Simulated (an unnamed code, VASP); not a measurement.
# Cross-check of RbCdF3 between VASP and the unnamed code, part 2 of 2

Wanted: the spread between two codes on one cell, functional and k mesh.

VASP 6.6.1 and the unnamed code.

So far: The structure; VASP: single point, PBE-EpsX with an exact-exchange share of 0.403.

**3. The unnamed code: single point, PBE-EpsX with an exact-exchange share of 0.403**

Level of this step: the unnamed code beside VASP: Kohn-Sham DFT, plane waves, PBE-EpsX (unnamed code).

The unnamed code runs on its default PAW (the set named soft_2) files.

The same cell, functional, mesh and smearing now go to the unnamed code, which takes its cutoff from its data sets.

File input.yaml:

```yaml
crystal:
  lattice:
    - [4.42498073, 0.0, 0.0]
    - [0.0, 4.42498073, 0.0]
    - [0.0, 0.0, 4.42498073]
  atoms:
    - { symbol: Cd, position: [0.5, 0.5, 0.5] }
    - { symbol: Rb, position: [0.0, 0.0, 0.0] }
    - { symbol: F, position: [0.0, 0.5, 0.5] }
    - { symbol: F, position: [0.5, 0.0, 0.5] }
    - { symbol: F, position: [0.5, 0.5, 0.0] }
hamiltonian:
  xc: { exchange: pbe, correlation: pbe, exx: { coeff: 0.403 } }
  pseudopotentials: { kind: paw }
kpoints:
  mp_grid: { grid: [4, 4, 4] }
scf:
  occupations: { method: gaussian, width: 0.01 }
  n_extra_bands: 5
output:
  forces: true
  stress: true
  eigenvalues: true
```

Command:

```sh
> dft run input.yaml --threads 4 --pin off --max-ram 9216MiB --backend cpu --events-out ev --progress --plain --runs-dir out
```

Numbers of over 12 decimals in the logs are rounded to 6 here.

Output:

```text
Warning: output.stress: scf.convergence.dr2_threshold = 1e-7 eV (the SCF's general default) is looser than the 5e-10 eV advised for a printed stress (1e-10 eV for each atom of the cell: 5). What an SCF threshold leaves in a stress goes as its square root, and in the free energy as the threshold itself, and one threshold admits the most on a small cell: [figures from the program's tests cut] Set scf.convergence.dr2_threshold to 5e-10 eV or tighter. The threshold is an SCF's pass mark: one that does not reach it within its budget of iterations ends unconverged, or closes short of it on a stop that the run arms, and scf.convergence.dr2_threshold's page says what that costs each kind of run
Warning: output.stress: scf.exx.energy_threshold = 1e-6 eV is looser than the 5e-8 eV advised for a stress under a hybrid functional (1e-8 eV for each atom of the cell: 5). Every SCF of the exchange loop can meet its threshold on dr2 while the loop round them stops early: no threshold on dr2 bounds what that leaves in the stress. Set scf.exx.energy_threshold to 5e-8 eV or tighter. The threshold is the loop's pass mark: a loop that does not reach it within its budget of cycles ends unconverged, and scf.exx.energy_threshold's page has the law
scf.n_extra_bands = 5 over 25 filled bands (N_el = 50.0): the run solves 30 bands
Engine: dft, x86_64-unknown-linux-gnu
Pseudopotentials: kind: paw
Pseudopotential: Cd, paw, valence charge 20, recommended cutoff 420 eV (normal), Cd.paw
Pseudopotential: Rb, paw, valence charge 9, recommended cutoff 420 eV (normal), Rb.paw
Pseudopotential: F, paw, valence charge 7, recommended cutoff 420 eV (normal), F.paw
Functional definition: unnamed
  parameter a_1 = 0.403
  exchange = (1 - a_1)*pbe_x + a_1*exact_x
  correlation = pbe_c
Crystal: 5 atoms, lattice volume = 86.643 Å³
Basis set: ecut = 420 eV, 1743 PW (Γ), exchange–correlation on 60×60×60 points (8 copies of the dense FFT grid, shifted against one another)
Bands: 30, of which v1, the nominal top of the filled ones, is band 25 counted from 1 (24 counted from 0)
Symmetry: 48 space group operations
Space group: Pm-3m (ITA 221), of the structure as read, at distance tolerance 4.4e-5 Å
k-points: 10 of 64
Non-local potential: Cd, projectors of the file, l = 0: 3, l = 1: 2, l = 2: 2, l = 3: 1
Non-local potential: Rb, projectors of the file, l = 0: 3, l = 1: 2, l = 2: 2
Non-local potential: F, projectors of the file, l = 0: 2, l = 1: 2, l = 2: 1
PAW form: soft (Blöchl's): semilocal exchange-correlation on the pseudo side does not see the compensation charge
PAW frozen core: Cd, regenerated for the run's functional, and the local potential with it (the file was generated under x = pbe(κ = 0.804, μ = 0.219515), c = pbe(β = 0.066725))
PAW frozen core: Rb, regenerated for the run's functional, and the local potential with it (the file was generated under x = pbe(κ = 0.804, μ = 0.219515), c = pbe(β = 0.066725))
PAW frozen core: F, regenerated for the run's functional, and the local potential with it (the file was generated under x = pbe(κ = 0.804, μ = 0.219515), c = pbe(β = 0.066725))
PAW one-centre angular grid: Cd, 590 points (default); XC on 64 Gauss nodes
PAW one-centre angular grid: Rb, 110 points (default); XC on 64 Gauss nodes
PAW one-centre angular grid: F, 110 points (default); XC on 64 Gauss nodes
Initial density: superposition of atomic densities (neutral atoms: chi_scale 0, normalization atom), corrected by the library's trained network
Initial wavefunctions: pseudopotential atomic-orbital guess
Functional: x = pbe(κ = 0.804, μ = 0.219515), c = pbe(β = 0.066725), warm-up for x = 0.597 pbe(κ = 0.804, μ = 0.219515) + 0.403 exact, c = pbe(β = 0.066725)
SCF iter   1: F=—  HF=-13950.734920 eV  |F-HF|=—  |Δ(HF+E_count)|=         —  Δρ=1.74e-3  dr2=1.88e-3  ethr=1.77e-3  ⟨swp⟩=10.2  Hψ=1344  notcnv=0
preconditioner: auto → none  [insulator: Δε(μ)=3.205 eV  Ē_g=15.892 eV  σ=0.010 eV  W_gap=1.00  n_scr=26 (ndim 8)  ℏωp=25.9 eV  f_vac=0.093  D(μ)=0.00/eV (n_scr^D=0)]
iter 2 solved again at ethr=1.48e-7 eV; its pass at ethr=3.75e-6 eV (dr2=7.39e-5 eV) is discarded
SCF iter   2: F=-13950.735126 eV  HF=-13950.735069 eV  |F-HF|=5.73e-5  |Δ(HF+E_count)|=   1.48e-4  Δρ=3.98e-4  dr2=7.35e-5  ethr=1.48e-7  ⟨swp⟩=3.5  Hψ=1588  notcnv=0  defer=5
SCF 1 stopped early in 2 iterations: F = -13950.735126 eV  dr2 = 7.35e-5
  greatest PAW one-centre occupation: 1.001 electrons in one spin orbital (limit 2), on the Cd atom at site 0 (counted from 0), in its partial waves of l = 1
Initial density: handed on by an earlier stage of this run
Initial wavefunctions: those handed on with the density
Functional: x = 0.597 pbe(κ = 0.804, μ = 0.219515) + 0.403 exact, c = pbe(β = 0.066725)
Frozen-core exchange: fock
SCF iter   1: F=—  HF=-13959.355591 eV  |F-HF|=—  |Δ(HF+E_count)|=         —  Δρ=1.23e-2  dr2=1.32e-1  ethr=1.47e-6  ⟨swp⟩=6.6  Hψ=1468  notcnv=0
preconditioner: auto → none  [insulator: Δε(μ)=7.759 eV  Ē_g=21.367 eV  σ=0.010 eV  W_gap=1.00  n_scr=26 (ndim 8)  ℏωp=25.9 eV  f_vac=0.092  D(μ)=0.00/eV (n_scr^D=0)]
SCF iter   2: F=—  HF=-13959.314120 eV  |F-HF|=—  |Δ(HF+E_count)|=   4.15e-2  Δρ=7.15e-3  dr2=2.53e-2  ethr=1.47e-6  ⟨swp⟩=4.9  Hψ=1168  notcnv=0
SCF iter   3: F=—  HF=-13959.381078 eV  |F-HF|=—  |Δ(HF+E_count)|=   6.70e-2  Δρ=3.94e-3  dr2=1.17e-2  ethr=1.47e-6  ⟨swp⟩=4.4  Hψ=1096  notcnv=0
SCF iter   4: F=—  HF=-13959.377318 eV  |F-HF|=—  |Δ(HF+E_count)|=   3.76e-3  Δρ=1.09e-3  dr2=1.45e-3  ethr=1.47e-6  ⟨swp⟩=4.0  Hψ=935  notcnv=0
SCF iter   5: F=—  HF=-13959.380786 eV  |F-HF|=—  |Δ(HF+E_count)|=   3.47e-3  Δρ=1.16e-3  dr2=9.63e-4  ethr=1.11e-6  ⟨swp⟩=4.0  Hψ=882  notcnv=0
SCF iter   6: F=-13959.380534 eV  HF=-13959.380487 eV  |F-HF|=4.70e-5  |Δ(HF+E_count)|=   2.99e-4  Δρ=1.09e-4  dr2=2.86e-5  ethr=1.11e-6  ⟨swp⟩=4.0  Hψ=782  notcnv=0
SCF 2 stopped early in 6 iterations: F = -13959.380534 eV  dr2 = 2.86e-5
  greatest PAW one-centre occupation: 1.002 electrons in one spin orbital (limit 2), on the Cd atom at site 0 (counted from 0), in its partial waves of l = 1
hybrid outer 1: dexx = +8.912e-2 eV, tail = 3.75e-4 eV
Frozen-core exchange: fock
SCF iter   1: F=—  HF=-13959.382313 eV  |F-HF|=—  |Δ(HF+E_count)|=         —  Δρ=2.23e-4  dr2=2.75e-5  ethr=3.75e-6  ⟨swp⟩=3.6  Hψ=678  notcnv=0
preconditioner: auto → none  [insulator: Δε(μ)=7.747 eV  Ē_g=21.256 eV  σ=0.010 eV  W_gap=1.00  n_scr=26 (ndim 8)  ℏωp=25.9 eV  f_vac=0.128  D(μ)=0.00/eV (n_scr^D=0)]
SCF iter   2: F=—  HF=-13959.382306 eV  |F-HF|=—  |Δ(HF+E_count)|=   7.18e-6  Δρ=6.08e-5  dr2=3.08e-6  ethr=4.81e-8  ⟨swp⟩=3.1  Hψ=705  notcnv=0
SCF iter   3: F=—  HF=-13959.382315 eV  |F-HF|=—  |Δ(HF+E_count)|=   8.83e-6  Δρ=3.54e-5  dr2=7.28e-7  ethr=2.05e-9  ⟨swp⟩=4.0  Hψ=849  notcnv=0
SCF iter   4: F=—  HF=-13959.382315 eV  |F-HF|=—  |Δ(HF+E_count)|=   2.04e-7  Δρ=5.50e-6  dr2=8.02e-8  ethr=1.02e-9  ⟨swp⟩=3.6  Hψ=686  notcnv=0
SCF iter   5: F=—  HF=-13959.382315 eV  |F-HF|=—  |Δ(HF+E_count)|=   4.05e-7  Δρ=8.48e-6  dr2=2.08e-8  ethr=2.13e-11  ⟨swp⟩=4.6  Hψ=1009  notcnv=0  defer=1
SCF iter   6: F=-13959.382315 eV  HF=-13959.382315 eV  |F-HF|=9.13e-10  |Δ(HF+E_count)|=   7.67e-9  Δρ=1.31e-6  dr2=9.70e-9  ethr=2.13e-11  ⟨swp⟩=3.0  Hψ=661  notcnv=0
SCF 3 converged in 6 iterations: F = -13959.382315 eV  dr2 = 9.70e-9
  Residual-converged pass: ⟨swp⟩=2.9  Hψ=564  notcnv=0  max |occ|·‖R‖ = 2.4e-6 eV (tolerance 2.4e-6 eV)  dr2=9.66e-9  dr2_onsite=9.69e-11  max |Δocc| = 0.0e0
hybrid outer 2: dexx = +1.582e-5 eV, tail = 7.13e-7 eV, Δε = 1.07e-2 eV (about 5.55e-4 eV left of the loop's levels)
Frozen-core exchange: fock
SCF iter   1: F=—  HF=-13959.382320 eV  |F-HF|=—  |Δ(HF+E_count)|=         —  Δρ=9.32e-6  dr2=3.20e-8  ethr=7.13e-9  ⟨swp⟩=4.6  Hψ=694  notcnv=0
preconditioner: auto → none  [insulator: Δε(μ)=7.746 eV  Ē_g=21.254 eV  σ=0.010 eV  W_gap=1.00  n_scr=26 (ndim 8)  ℏωp=25.9 eV  f_vac=0.128  D(μ)=0.00/eV (n_scr^D=0)]
SCF iter   2: F=-13959.382320 eV  HF=-13959.382320 eV  |F-HF|=4.14e-9  |Δ(HF+E_count)|=   4.00e-9  Δρ=3.34e-6  dr2=9.07e-9  ethr=5.25e-11  ⟨swp⟩=4.0  Hψ=784  notcnv=0
SCF 4 converged in 2 iterations: F = -13959.382320 eV  dr2 = 9.07e-9
  Residual-converged pass: ⟨swp⟩=2.9  Hψ=628  notcnv=0  max |occ|·‖R‖ = 2.4e-6 eV (tolerance 2.4e-6 eV)  dr2=9.11e-9  dr2_onsite=3.07e-10  max |Δocc| = 0.0e0
hybrid outer 3: dexx = +2.251e-8 eV, tail = 2.00e-8 eV, Δε = 5.35e-4 eV (about 1.20e-4 eV left of the loop's levels), ΔF = 4.21e-29 eV/Å (tail 3.21e-29)
hybrid SCF converged: 3 outer / 14 inner (+2 warm-up), last move |dexx| = 2.25e-8 eV, tail = 2.00e-8 eV
Stability not checked: this state was not tested for a lower state beside it, because the functional holds exact exchange (a hybrid, or Hartree-Fock), whose exchange loop this test does not read (fock_operator; see scf.lower_state_search)
Free energy (F): -13959.382320 eV
Frozen-core exchange: fock
Harris-Foulkes:  -13959.382320 eV  (|F-HF|=4.14e-9)
Internal energy: -13959.382320 eV  (E = F + TS)
E sigma→0 (E₀):  -13959.382320 eV
Fermi energy:    5.261074 eV
--- Per-component energies (eV) ---
  E_band       = -871.870131
  E_kinetic    = 1329.446602
  E_local      = -6484.605323  (includes V_loc(G=0)·N_el)
  E_nonlocal   = 424.601643
  E_hartree    = 2775.219480
  E_xc         = -344.888688
  E_vxc        = -419.624927  (∫ρ·V_xc dr)
  E_exx        = -338.380446  (= α·E_x^exact, valence–valence)
  E_paw        = -7182.146059  (= ΣΔE_a)
  E_vpaw       = -595.376039  (= ΣTr[D̂ρ^β])
  E_aug_tail   = 0.006169  (compensation charges beyond the density's cutoff)
  E_ewald      = -4136.958667
  E_core_change = -1.677029  (= ΣΔE_core)
  E_smearing   = -0.000000  (= −TS)
  E_closure    = -0.000002  (closes the sum)
  Σ components = -13959.382320   (vs F -13959.382320, Δ=-1.82e-12)
--- Forces (eV/Å), atoms counted from 1 ---
  atom   1  Cd     0.00000000    -0.00000000     0.00000000
  atom   2  Rb    -0.00000000    -0.00000000     0.00000000
  atom   3  F      0.00000000    -0.00000000     0.00000000
  atom   4  F      0.00000000    -0.00000000     0.00000000
  atom   5  F      0.00000000     0.00000000     0.00000000
  max |Σ_I F_I| component: 2.02e-28 eV/Å
--- Stress (GPa, compression-positive) ---
       -0.381006       0.000000       0.000000
       -0.000000      -0.381006       0.000000
        0.000000       0.000000      -0.381006
  P = ⅓ Tr σ = -0.3810 GPa (-3.810 kbar)
--- Band table (eV; the first three rows and the last of 10) ---
  k-point 0: bands = [... 21 lower, -0.6893, -0.4516, -0.4516, -0.4516, 9.1339, 13.8401, 13.8401, 15.1490, ... 1 higher]
  k-point 1: bands = [... 21 lower, -0.6571, -0.4800, -0.4604, -0.4604, 10.1261, 14.0248, 14.2499, 15.5666, ... 1 higher]
  k-point 2: bands = [... 21 lower, -0.6349, -0.4472, -0.4472, -0.2637, 11.8366, 12.9769, 14.7124, 16.2036, ... 1 higher]
  k-point 9: bands = [... 21 lower, -0.2469, -0.2469, 1.3882, 1.3882, 13.4998, 13.4998, 13.4998, 15.3275, ... 1 higher]
```

Elapsed: 8.6 s, on 4 threads of Intel Xeon 6975P-C (Granite Rapids), shared host; peak memory 1.4 GiB; 29 s of CPU time.

The run ends at a pressure of -0.38 GPa.

**4. Side by side**

Known differences besides the potentials themselves: exact exchange at q = 0 is treated differently, which shows on coarse meshes; VASP keeps PBE cores, the unnamed code makes them for the functional; the data sets hold 50 valence electrons in the unnamed code (default PAW (the set named soft_2) files) and 42 in VASP; VASP takes a coarser grid for exact exchange (PRECFOCK = Fast). Total energies have different zeros and are not compared.

Both answers:

```csv
quantity,unnamed code,VASP,difference
gap on the k mesh (eV),7.746,7.712,+0.033
```

A gap on the mesh is an upper bound, since the band edges may lie between its points.

**5. Outcome**

```json
{
 "difference in gap on the k mesh (single point, PBE-EpsX with an exact-exchange share of 0.403)": "0.033 eV"
}
```

In words: The difference in gap on the k mesh is 0.033 eV (single point, PBE-EpsX with an exact-exchange share of 0.403), within the 0.08 eV picked in this series as the mark of a large difference. How closely two codes agree says nothing of how well the functional describes the real material.

[Lines on the potential files, build, host, timing and source positions are cut from VASP's logs without a mark.]

[Logs are printed without paths, hosts, clocks, repeated set-up lines and the standing remarks that a program may print on its own settings, such as how far it seeks lower states.]

[Hosts, paths, dates, database ids (printed as entryN), source tags and the programs' standing remarks are cut or masked in the printed files.]
